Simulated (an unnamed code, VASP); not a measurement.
**BaTe: VASP beside the unnamed code**

Wanted: the spread between two codes on one cell, functional and k mesh. The cell comes out of the VASP series on this material, whose earlier steps may have relaxed, scaled or displaced it; both programs get it as it stands.

Main program and level: unnamed code; plane waves, with VASP 6.6.1 beside it; relaxation of cell and atoms at LDA.

## 1. Starting point

It takes space group Fm-3m (No. 225, cubic). Conventional cell: a = 6.896 Å, b = 6.896 Å, c = 6.896 Å, α = 90.00°, β = 90.00°, γ = 90.00°. Ba has 6 Te at 3.45 Å nearest. Nearest to Te lie 6 Ba at 3.45 Å. Farther neighbours and most contacts between anions are not listed.

## 2. The unnamed code: relaxation of cell and atoms, LDA

The unnamed code runs on its default PAW (the set named soft_2) files.

The relaxed volume is the usual yardstick between codes: its relative difference is about their pressure difference at one cell divided by the bulk modulus.

input.yaml

```yaml
crystal:
  lattice:
    - [0.0, 3.4477969688, 3.4477969688]
    - [3.4477969688, 0.0, 3.4477969688]
    - [3.4477969688, 3.4477969688, 0.0]
  atoms:
    - { symbol: Ba, position: [0.0, 0.0, 0.0] }
    - { symbol: Te, position: [0.5, 0.5, 0.5] }
hamiltonian:
  xc: lda
  pseudopotentials: { kind: paw }
kpoints:
  mp_grid: { grid: [6, 6, 6] }
scf:
  occupations: { method: gaussian, width: 0.03 }
relax:
  f_tol: 0.01
  max_steps: 60
  cell: { stress_tol: 0.05 }
output:
  forces: true
  stress: true
  write_density: true
  write_potential: true
  elf: true
  volumetric_format: npy
```

Command:

```bash
$ dft run input.yaml --threads 4 --pin off --max-ram 9216MiB --backend cpu --events-out ev --progress --plain --runs-dir out
```

Numbers of over 12 decimals in the logs are rounded to 6 here.

Log:

```text
Engine: dft, x86_64-unknown-linux-gnu
Pseudopotentials: kind: paw
Pseudopotential: Ba, paw, valence charge 10, recommended cutoff 420 eV (normal), Ba.paw
Pseudopotential: Te, paw, valence charge 16, recommended cutoff 420 eV (normal), Te.paw
Functional definition: SPW92
  exchange = slater_x
  correlation = pw_c
Crystal: 2 atoms, lattice volume = 81.970 Å³
Basis set: ecut = 420 eV, 1639 PW (Γ)
Bands: 17, of which v1, the nominal top of the filled ones, is band 13 counted from 1 (12 counted from 0)
Symmetry: 48 space group operations
Space group: Fm-3m (ITA 225), of the structure as read, at distance tolerance 4.3e-5 Å
k-points: 16 of 216
Non-local potential: Ba, projectors of the file, l = 0: 3, l = 1: 2, l = 2: 2, l = 3: 2
Non-local potential: Te, projectors of the file, l = 0: 2, l = 1: 2, l = 2: 2, l = 3: 2
PAW form: soft (Blöchl's): semilocal exchange-correlation on the pseudo side does not see the compensation charge
PAW frozen core: Ba, regenerated for the run's functional, and the local potential with it (the file was generated under x = pbe(κ = 0.804, μ = 0.219515), c = pbe(β = 0.066725))
PAW frozen core: Te, regenerated for the run's functional, and the local potential with it (the file was generated under x = pbe(κ = 0.804, μ = 0.219515), c = pbe(β = 0.066725))
PAW one-centre angular grid: Ba, 194 points (default); XC on 64 Gauss nodes
PAW one-centre angular grid: Te, 590 points (default); XC on 64 Gauss nodes
Initial density: superposition of atomic densities (neutral atoms: chi_scale 0, normalization atom), corrected by the library's trained network
Initial wavefunctions: pseudopotential atomic-orbital guess
Functional: x = slater, c = lda
SCF iter   1: F=—  HF=-12610.408685 eV  |F-HF|=—  |Δ(HF+E_count)|=         —  Δρ=3.69e-3  dr2=6.41e-3  ethr=1.77e-3  ⟨swp⟩=9.6  Hψ=1808  notcnv=0
preconditioner: auto → none  [insulator: Δε(μ)=1.358 eV  Ē_g=11.192 eV  σ=0.030 eV  W_gap=1.00  n_scr=14 (ndim 8)  ℏωp=15.3 eV  f_vac=0.007  D(μ)=0.00/eV (n_scr^D=0)  ε∞_Penn≈2.9]
SCF iter   2: F=—  HF=-12610.406466 eV  |F-HF|=—  |Δ(HF+E_count)|=   2.22e-3  Δρ=1.74e-3  dr2=1.01e-3  ethr=2.47e-5  ⟨swp⟩=3.2  Hψ=653  notcnv=0
SCF iter   3: F=—  HF=-12610.406447 eV  |F-HF|=—  |Δ(HF+E_count)|=   1.89e-5  Δρ=4.77e-4  dr2=1.54e-4  ethr=3.89e-6  ⟨swp⟩=1.9  Hψ=310  notcnv=0
SCF iter   4: F=—  HF=-12610.406428 eV  |F-HF|=—  |Δ(HF+E_count)|=   1.89e-5  Δρ=5.03e-5  dr2=2.14e-6  ethr=5.91e-7  ⟨swp⟩=3.0  Hψ=480  notcnv=0
SCF iter   5: F=—  HF=-12610.406426 eV  |F-HF|=—  |Δ(HF+E_count)|=   2.29e-6  Δρ=1.50e-5  dr2=2.78e-7  ethr=8.21e-9  ⟨swp⟩=2.0  Hψ=480  notcnv=0
SCF iter   6: F=-12610.406426 eV  HF=-12610.406426 eV  |F-HF|=2.56e-8  |Δ(HF+E_count)|=   1.35e-7  Δρ=4.42e-6  dr2=2.22e-8  ethr=3.85e-10  ⟨swp⟩=8.8  Hψ=1898  notcnv=0
SCF 1 converged in 6 iterations: F = -12610.406426 eV  dr2 = 2.22e-8
  greatest PAW one-centre occupation: 0.999 electrons in one spin orbital (limit 2), on the Te atom at site 1 (counted from 0), in its partial waves of l = 2
relax step   1: F+E_penalty+E_count = -12610.40642595 eV  Δ(F+E_penalty+E_count) = +0.000e0 eV  max|allowed force component| = 2.357e-29 eV/Å  Δτ_max = 0.0000 Å  P = -0.435 GPa  Ω = 81.970 Å³  (6 SCF iters, dr2 threshold 1.00e-7 eV, accepted)
[...]
relax step   2: F+E_penalty+E_count = -12610.40792954 eV  Δ(F+E_penalty+E_count) = -1.504e-3 eV  max|allowed force component| = 4.944e-29 eV/Å  Δτ_max = 0.0000 Å  P = +0.044 GPa  Ω = 80.838 Å³  energy of the carried Pulay correction = +1.015e-4 eV  (4 SCF iters, dr2 threshold 2.00e-7 eV, accepted)
[...]
relax step   3: F+E_penalty+E_count = -12610.40782212 eV  Δ(F+E_penalty+E_count) = +1.074e-4 eV  max|allowed force component| = 3.787e-29 eV/Å  Δτ_max = 0.0000 Å  P = +0.044 GPa  Ω = 80.838 Å³  stress off target by 4.40e-2 GPa  SCF on the basis re-selected at this cell (its energy is not comparable with the rows above)  (5 SCF iters)
basis re-selected at this cell: Δ(F+E_penalty+E_count) = +1.074e-4 eV, ΔP = -0.000 GPa vs the last step (what re-selecting the basis moved, of the pressure what is left beyond the Pulay correction that the steps carried, after the strain that the cell walked since its last selection, with what the two solves' SCF thresholds leave and, on support functions, any second-order correction that the steps lacked; it is no m [...]
SCF converged after 5 iterations
Free energy (F): -12610.407822 eV
Harris-Foulkes:  -12610.407822 eV  (|F-HF|=1.82e-12)
Internal energy: -12610.407822 eV  (E = F + TS)
E sigma→0 (E₀):  -12610.407822 eV
Fermi energy:    7.425509 eV
--- Per-component energies (eV) ---
  E_band       = -324.206311
  E_kinetic    = 352.099633
  E_local      = -1794.604725  (includes V_loc(G=0)·N_el)
  E_nonlocal   = -244.150648
  E_hartree    = 1013.580032
  E_xc         = -291.936959
  E_vxc        = -242.295999  (∫ρ·V_xc dr)
  E_paw        = -9568.422852  (= ΣΔE_a)
  E_vpaw       = -422.414437  (= ΣTr[D̂ρ^β])
  E_aug_tail   = -0.000212  (compensation charges beyond the density's cutoff)
  E_ewald      = -2077.933269
  E_core_change = 0.961177  (= ΣΔE_core)
  E_smearing   = -0.000000  (= −TS)
  E_closure    = -0.000000  (closes the sum)
  Σ components = -12610.407822   (vs F -12610.407822, Δ=0.00e0)
--- Forces (eV/Å), atoms counted from 1 ---
  atom   1  Ba    -0.00000000     0.00000000     0.00000000
  atom   2  Te     0.00000000    -0.00000000    -0.00000000
  max |Σ_I F_I| component: 7.13e-29 eV/Å
--- Stress (GPa, compression-positive) ---
        0.044006      -0.000000      -0.000000
       -0.000000       0.044006      -0.000000
       -0.000000      -0.000000       0.044006
  P = ⅓ Tr σ = 0.0440 GPa (0.440 kbar)
--- Band table (eV; the first three rows and the last of 16) ---
  k-point 0: bands = [... 9 lower, -2.9714, 6.7467, 6.7467, 6.7467, 9.6218, 9.6218, 9.6218, 9.7291]
  k-point 1: bands = [... 9 lower, -2.7128, 5.8916, 6.3448, 6.3448, 9.6517, 9.9702, 9.9702, 10.8629]
  k-point 2: bands = [... 9 lower, -2.2542, 4.8011, 5.7765, 5.7765, 10.0702, 10.8742, 10.8742, 12.2988]
  k-point 15: bands = [... 9 lower, -2.5417, 5.6114, 5.7199, 6.0088, 9.1969, 11.2743, 11.6099, 12.2698]
--- Relaxed structure (2 steps of the walk, 2 accepted, 1 SCFs on fresh bases) ---
  F+E_penalty+E_count = -12610.40782212 eV   max|allowed force component| = 3.787e-29 eV/Å   (the final SCF, on the basis selected at the relaxed cell)
  cell:  # Å, volume = 80.8379 Å³
    - [0, 3.431850, 3.431850]
    - [3.431850, 0, 3.431850]
    - [3.431850, 3.431850, 0]
  atoms:
    - { symbol: Ba, position: [0, 0, 0] }
    - { symbol: Te, position: [0.500000, 0.500000, 0.500000] }
```

It took 0.89 s on 4 threads of Intel Xeon 6975P-C (Granite Rapids), shared host; peak memory 0.42 GiB.

## 3. VASP: relaxation of cell and atoms, LDA

The same cell, functional (in two slightly different forms), mesh and smearing now go to VASP, with its own data sets and cutoff.

Lines of VASP's logs that name or quote its potential files are left out.

INCAR

```
SYSTEM = BaTe
PREC = Accurate
ENCUT = 450
EDIFF = 1E-06
NELM = 100
ISMEAR = 0
SIGMA = 0.03
LREAL = .FALSE.
ALGO = Normal
GGA = CA
NBANDS = 14
LORBIT = 11
LWAVE = .FALSE.
LCHARG = .FALSE.
KPAR = 4
IBRION = 2
NSW = 50
ISIF = 3
EDIFFG = -0.006
```

POSCAR

```
BaTe
1.0
    0.0000000000      3.4477969688      3.4477969688
    3.4477969688      0.0000000000      3.4477969688
    3.4477969688      3.4477969688      0.0000000000
Ba Te
1 1
Direct
    0.0000000000      0.0000000000      0.0000000000
    0.5000000000      0.5000000000      0.5000000000
```

KPOINTS

```
Automatic mesh
0
Gamma
6 6 6
0 0 0
```

Potentials, in the order of the species: Ba_sv and Te (LDA family, release 64).

Command:

```bash
$ mpirun -np 4 vasp_std
```

Log:

```text
[banner, memory and clock lines left out]
running    4 mpi-ranks, on    1 nodes
 distrk:  each k-point on    1 cores,    4 groups
 distr:  one band on    1 cores,    1 groups

 POSCAR found type information on POSCAR BaTe
 POSCAR found :  2 types and       2 ions
 LDA part: xc-table for (Slater(with rela. corr.)+CA(PZ))
 , standard interpolation
 POSCAR, INCAR and KPOINTS ok, starting setup
 FFT: planning ... GRIDC
 FFT: planning ... GRID_SOFT
 FFT: planning ... GRID
 WAVECAR not read
 entering main loop
       N       E                     dE             d eps       ncg     rms          rms(c)
DAV:   1     0.776335376937E+02    0.77634E+02   -0.59406E+03   448   0.856E+02
DAV:   2    -0.489030866137E+01   -0.82524E+02   -0.76303E+02   608   0.155E+02
DAV:   3    -0.964101245577E+01   -0.47507E+01   -0.47197E+01   602   0.412E+01
DAV:   4    -0.976557447685E+01   -0.12456E+00   -0.12454E+00   566   0.678E+00
DAV:   5    -0.976874338647E+01   -0.31689E-02   -0.31689E-02   654   0.802E-01    0.404E+00
DAV:   6    -0.963399019924E+01    0.13475E+00   -0.15221E-01   508   0.188E+00    0.262E+00
DAV:   7    -0.961209130469E+01    0.21899E-01   -0.97121E-02   544   0.157E+00    0.736E-01
DAV:   8    -0.961120828419E+01    0.88302E-03   -0.12505E-02   490   0.610E-01    0.156E-01
DAV:   9    -0.961125785688E+01   -0.49573E-04   -0.88984E-04   490   0.183E-01    0.531E-02
DAV:  10    -0.961122858598E+01    0.29271E-04   -0.96074E-05   550   0.618E-02    0.162E-02
DAV:  11    -0.961123111836E+01   -0.25324E-05   -0.38085E-05   514   0.305E-02    0.154E-02
DAV:  12    -0.961123057673E+01    0.54162E-06   -0.27984E-06   460   0.999E-03
   1 F= -.96112306E+01 E0= -.96112306E+01  d E =-.961123E+01
 curvature:   0.00 expect dE= 0.000E+00 dE for cont linesearch  0.000E+00
 trial: gam= 0.00000 g(F)=  0.175E-60 g(S)=  0.208E-05 ort = 0.000E+00 (trialstep = 0.100E+01)
 search vector abs. value=  0.208E-05
 reached required accuracy - stopping structural energy minimisation
```

From OUTCAR (step 3):

```text
ion  position               nearest neighbor table
   1  0.000  0.000  0.000-   2 3.45   2 3.45   2 3.45   2 3.45   2 3.45   2 3.45
   2  0.500  0.500  0.500-   1 3.45   1 3.45   1 3.45   1 3.45   1 3.45   1 3.45

  LATTYP: Found a face centered cubic cell.
 ALAT       =     6.8955939376

 Subroutine GETGRP returns: Found 48 space group operations
 (whereof 48 operations were pure point group operations)

The static configuration has the point symmetry O_h .

 Found     16 irreducible k-points:

   k-points           NKPTS =     16   k-points in BZ     NKDIM =     16   number of bands    NBANDS=     14

   dimension x,y,z NGX =    36 NGY =   36 NGZ =   36
   dimension x,y,z NGXF=    72 NGYF=   72 NGZF=   72

   ENCUT  =  450.0 eV  33.07 Ry    5.75 a.u.   8.43  8.43  8.43*2*pi/ulx,y,z

   NELECT =      16.0000    total number of electrons

 k-points in reciprocal lattice and weights: Automatic mesh
   0.00000000  0.00000000  0.00000000       0.005
   0.16666667  0.00000000  0.00000000       0.037
   0.33333333  0.00000000  0.00000000       0.037
   0.50000000  0.00000000  0.00000000       0.019
   0.16666667  0.16666667  0.00000000       0.028
   0.33333333  0.16666667  0.00000000       0.111
   0.50000000  0.16666667  0.00000000       0.111
  -0.33333333  0.16666667  0.00000000       0.111
  -0.16666667  0.16666667  0.00000000       0.056
[...]
-0.33333333  0.33333333  0.16666667       0.111
  -0.33333333  0.50000000  0.16666667       0.056

 average (electrostatic) potential at core
       1 -35.8222       2 -91.0175

 E-fermi :   2.5690

 k-point     1 :       0.0000    0.0000    0.0000
  band No.  band energies     occupation
    ...
      4      -9.6402      2.00000
      5      -7.3294      2.00000
      6       2.3805      2.00000
      7       2.3805      2.00000
      8       2.3805      2.00000
      9       5.1588      0.00000
     10       5.1588      0.00000
     11       5.1588      0.00000
     12       5.2515      0.00000
     13       5.8766      0.00000
    ...

 k-point     2 :       0.1667    0.0000    0.0000
  band No.  band energies     occupation
    ...
      4      -9.6436      2.00000
      5      -7.0867      2.00000
      6       1.5017      2.00000
      7       1.9548      2.00000
      8       1.9548      2.00000
      9       5.2199      0.00000
     10       5.5159      0.00000
     11       5.5159      0.00000
     12       6.3967      0.00000
     13       6.7001      0.00000
    ...

 k-point     3 :       0.3333    0.0000    0.0000
  band No.  band energies     occupation
    ...
      4      -9.6504      2.00000
      5      -6.6474      2.00000
      6       0.3978      2.00000
      7       1.3657      2.00000
      8       1.3657      2.00000
      9       5.6767      0.00000
     10       6.4276      0.00000
     11       6.4276      0.00000
     12       7.7951      0.00000
     13       8.4515      0.00000
    ...

  Total        0.0053631      0.0053631      0.0053631      0.0000000     -0.0000000     -0.0000000
  in kB        0.1048271      0.1048271      0.1048271      0.0000000     -0.0000000     -0.0000000
  external PRESSURE =       0.1048271 kB  Pullay stress =       0.0000000 kB

  energy-cutoff  :      450.00
  volume of cell :       81.97
      direct lattice vectors                 reciprocal lattice vectors
     0.000000000  3.447796969  3.447796969    -0.145020140  0.145020140  0.145020140
     3.447796969  0.000000000  3.447796969     0.145020140 -0.145020140  0.145020140
     3.447796969  3.447796969  0.000000000     0.145020140  0.145020140 -0.145020140

 POSITION                                       TOTAL-FORCE (eV/Angst)
 -----------------------------------------------------------------------------------
      0.00000      0.00000      0.00000        -0.000000      0.000000      0.000000
      3.44780      3.44780      3.44780         0.000000     -0.000000     -0.000000
 -----------------------------------------------------------------------------------
    total drift:                                0.000000      0.000000      0.000000

  FREE ENERGIE OF THE ION-ELECTRON SYSTEM (eV)
  ---------------------------------------------------
  free  energy   TOTEN  =        -9.6112305767 eV

  energy  without entropy=       -9.6112305767  energy(sigma->0) =       -9.61123058

 reached required accuracy - stopping structural energy minimisation

 total charge
# of ion       s       p       d       tot
------------------------------------------
    1        2.011   5.596   0.298   7.906
    2        1.350   2.139   0.004   3.493
--------------------------------------------------
tot          3.361   7.735   0.303  11.399

[... 3 further parts left out ...]
```

CONTCAR:

```
BaTe
   1.00000000000000
     0.0000000000000000    3.4477969688000001    3.4477969688000001
     3.4477969688000001    0.0000000000000000    3.4477969688000001
     3.4477969688000001    3.4477969688000001    0.0000000000000000
  Ba              Te
     1     1
Direct
     0.0000000000000000    0.0000000000000000    0.0000000000000000
     0.5000000000000000    0.5000000000000000    0.5000000000000000
```

Harder data sets than Ba_sv exist (the GW ones), and pressures, volumes and forces can shift noticeably with them.

## 4. Comparison

Known differences besides the PAW data sets themselves: the two LDA forms differ slightly; both relaxations stop at a tolerance, which leaves soft axes loose, and VASP keeps its plane-wave basis; the data sets hold 26 valence electrons in the unnamed code (default PAW (the set named soft_2) files) and 16 in VASP; the cutoff is 420 eV in the unnamed code and 450 eV in VASP; the unnamed code makes its cores anew for this functional, VASP keeps those of its LDA data sets; the unnamed code adds a Pulay correction to the stress that steers its cell, VASP none. Total energies have different zeros and are not compared.

The two programs side by side:

```csv
quantity,unnamed code,VASP,difference
volume (Å³),80.84,81.97,-1.38 %
"edge a after relaxation, in the typed setting (Å)",4.853,4.876,-0.46 %
```

The walks stopped with 0.04 GPa left in the unnamed code and 0.01 GPa in VASP; each walk ends within a tolerance, so the volume difference is uncertain by about these residues over the bulk modulus, most in soft cells.

A further unnamed-code single point at VASP's end cell gives -0.43 GPa where VASP has 0.01 GPa.

## 5. Outcome

| Item | Value |
| --- | --- |
| difference in volume (relaxation of cell and atoms, LDA) | -1.4 % |

What this shows: The difference in volume is -1.4 % (relaxation of cell and atoms, LDA), beyond the 1.2 % picked in this series as the mark of a large difference, as far as the stopping tolerances let one tell. A pressure difference of -0.45 GPa at VASP's end cell goes with -1.4 % of volume, which implies a bulk modulus near 31 GPa: the cell is soft, so a small pressure moves it far. How closely two codes agree says nothing of how well the functional describes the real material.

[Lines on the potential files, build, host, timing and source positions are cut from VASP's logs without a mark.]

[Logs are printed without paths, hosts, clocks, repeated set-up lines and the standing remarks that a program may print on its own settings, such as how far it seeks lower states.]

[Hosts, paths, dates, database ids (printed as entryN), source tags and the programs' standing remarks are cut or masked in the printed files.]
